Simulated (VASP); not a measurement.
# NaSe (Fm-3m) in VASP: a series of runs, part 2 of 2

VASP 6.6.1.

### Step 5. Relaxation of cell and atoms, LDA

This run uses another cell than the first one, of 26.82 Å³/atom, 1.155 times its volume.

INCAR

```
SYSTEM = NaSe
PREC = Accurate
ENCUT = 600
EDIFF = 1E-7
ISMEAR = -1
SIGMA = 0.05
LREAL = .False.
LASPH = .True.
NELM = 80
ALGO = Normal
ISIF = 3
LWAVE = .False.
LCHARG = .False.
GGA = CA
IBRION = 2
NSW = 80
EDIFFG = -0.01
```

KPOINTS

```
regular mesh
0
Gamma
  10 10 10
  0 0 0
```

POSCAR

```
NaSe
1.0
    0.0000000000      2.9932610000      2.9932610000
    2.9932610000      0.0000000000      2.9932610000
    2.9932610000      2.9932610000      0.0000000000
Na Se
1 1
Direct
    0.0000000000      0.0000000000      0.0000000000
    0.5000000000      0.5000000000      0.5000000000
```

Potentials or basis: VASP PAW LDA potentials, release 64 (Na_pv, Se).

Command:

```bash
$ cat potpaw_LDA.64/Na_pv/POTCAR potpaw_LDA.64/Se/POTCAR > POTCAR
$ mpirun -np 1 vasp_std > vasp.out
```

OUTCAR:

```text
SYSTEM = NaSe
   PREC = Accurate
   ENCUT = 600
   EDIFF = 1E-7
   ISMEAR = -1
   LREAL = .False.
   LASPH = .True.
   NELM = 80
   ISIF = 3
   GGA = CA
   IBRION = 2
   NSW = 80
   EDIFFG = -0.01

 ion  position               nearest neighbor table
   1  0.000  0.000  0.000-
   2  0.500  0.500  0.500-

  LATTYP: Found a face centered cubic cell.
 ALAT       =     5.9865220000

  Lattice vectors:

 A1 = (   0.0000000000,   2.9932610000,   2.9932610000)
 A2 = (   2.9932610000,   0.0000000000,   2.9932610000)
 A3 = (   2.9932610000,   2.9932610000,   0.0000000000)

Analysis of symmetry for initial positions (statically):
=====================================================================
 Subroutine PRICEL returns:
 Original cell was already a primitive cell.

 Routine SETGRP: Setting up the symmetry group for a
[... 181 lines left out ...]
      1     -22.2302      2.00000
      2     -22.2302      2.00000
      3     -22.2302      2.00000
      4     -11.5060      2.00000
      5       0.3567      0.00025
      6       0.3567      0.00025
      7       0.3567      0.00025
      8       3.5283      0.00000
      9       8.5869      0.00000
     10       8.5869      0.00000
[... 406 lines left out ...]
--------------------------------------- Ionic step        4  -------------------------------------------

 number of electron      12.9999998 magnetization

 Free energy of the ion-electron system (eV)
  ---------------------------------------------------
  ext. energy  EPLUGINS =         0.00000000
  ---------------------------------------------------
  free energy    TOTEN  =        -6.39821085 eV

  energy without entropy =       -6.37215310  energy(sigma->0) =       -6.38518197

 E-fermi :   0.7758     XC(G=0):  -9.0834

 val. band max:        0.7395671220   @ k =   0.4000   0.1000   0.0000
 cond. band min:       0.7994191550   @ k =   0.5000   0.1000   0.0000
 fundamental gap:      0.0598520330
 Fermi energy:         0.7757617471

 k-point     1 :       0.0000    0.0000    0.0000
  band No.  band energies     occupation
      1     -21.2075      2.00000
      2     -21.2075      2.00000
      3     -21.2075      2.00000
      4     -11.0065      2.00000
      5       1.3642      0.00002
      6       1.3642      0.00002
      7       1.3642      0.00002
      8       5.0807      0.00000
      9       9.6131      0.00000
     10       9.6131      0.00000
[... 328 lines left out ...]
  FREE ENERGIE OF THE ION-ELECTRON SYSTEM (eV)
  ---------------------------------------------------
  free  energy   TOTEN  =        -6.3982108471 eV

  energy  without entropy=       -6.3721530951  energy(sigma->0) =       -6.38518197

 reached required accuracy - stopping structural energy minimisation
```

CONTCAR:

```text
NaSe
   1.00000000000000
    -0.0000000000000000    2.8531100923297448    2.8531100923297448
     2.8531100923297448    0.0000000000000000    2.8531100923297448
     2.8531100923297448    2.8531100923297448   -0.0000000000000000
  Na              Se
     1     1
Direct
     0.0000000000000000    0.0000000000000000    1.0000000000000000
     0.5000000000000000    0.5000000000000000    0.5000000000000000

  0.00000000E+00  0.00000000E+00  0.00000000E+00
  0.00000000E+00  0.00000000E+00  0.00000000E+00
```

Wall time 43 s (1 thread of Intel Xeon Platinum 8375C at 2.90GHz (Ice Lake), shared host); peak memory 0.2 GiB.

Results:

| Property | Result |
| --- | --- |
| Free energy | -6.3982 eV |
| Relaxed volume | 23.22 Å³/atom |
| Relaxed cell | a = 4.035 Å, b = 4.035 Å, c = 4.035 Å, α = 60.00°, β = 60.00°, γ = 60.00° |
| Space group after relaxing (to 0.05 Å) | Fm-3m (No. 225) |
| Energy gained by relaxing | 40.0 meV/atom |
| Ionic steps | 4 |
| Pressure after relaxing | 0.0 GPa |
| Band gap on the k mesh | none (metal or under the smearing width) |

Step by step:
```csv
step,energy change (eV),largest force (eV/Å),pressure (GPa),volume (Å³)
1,0.0000,0.0000,-3.12,53.64
2,-0.0615,0.0000,-1.74,49.68
3,-0.0796,0.0000,-0.24,46.86
4,-0.0799,0.0000,0.05,46.45
```

Final structure:
```cif
data_structure
_symmetry_space_group_name_H-M 'P 1'
_symmetry_Int_Tables_number 1
_cell_length_a 4.0349
_cell_length_b 4.0349
_cell_length_c 4.0349
_cell_angle_alpha 60.000
_cell_angle_beta 60.000
_cell_angle_gamma 60.000
_cell_volume 46.45
loop_
_atom_site_label
_atom_site_type_symbol
_atom_site_fract_x
_atom_site_fract_y
_atom_site_fract_z
_atom_site_occupancy
Na1 Na 0.00000 0.00000 0.00000 1
Se1 Se 0.50000 0.50000 0.50000 1
```

Levels at points of the mesh, in eV from the Fermi level:
| k point | band 5 | band 6 | band 7 | band 8 | band 9 | band 10 |
| --- | --- | --- | --- | --- | --- | --- |
| (0.00, 0.00, 0.00) | 0.59 | 0.59 | 0.59 | 4.30 | 8.84 | 8.84 |
| (0.50, 0.00, 0.00) | -2.77 | 0.10 | 0.10 | 5.48 | 8.68 | 8.68 |
| (0.50, 0.50, 0.00) | -2.37 | -0.55 | -0.55 | 5.37 | 5.61 | 11.71 |

### Step 6. Overview

```csv
task,level,potentials or basis,cell,cutoff (eV),gap on the mesh (eV),pressure (GPa)
single point,LDA,"VASP PAW LDA potentials, release 64 (Na_pv, Se)","Fm-3m, 23.21 Å³/atom",520,none,0.1
single point,BLYP+D3(BJ),"VASP PAW PBE potentials, release 64 (Na_pv, Se)","Fm-3m, 23.44 Å³/atom",520,none,0.1
single point,PBEsol,"VASP PAW PBE potentials, release 64 (Na_pv, Se)","Fm-3m, 24.69 Å³/atom",520,none,0.1
relaxation of cell and atoms,LDA,"VASP PAW LDA potentials, release 64 (Na_pv, Se)",relaxed,600,none,0.0
```

Alike in all rows: no spin polarisation; k mesh 10 × 10 × 10; smearing fermi-dirac 0.05 eV.

Caveats: the PAW data sets were made with another functional, which shifts forces and pressure a little (some runs); pairwise dispersion overbinds metals, which lowers pressure and volume (some runs).

Absolute energies hang on the potentials; compare differences alone.
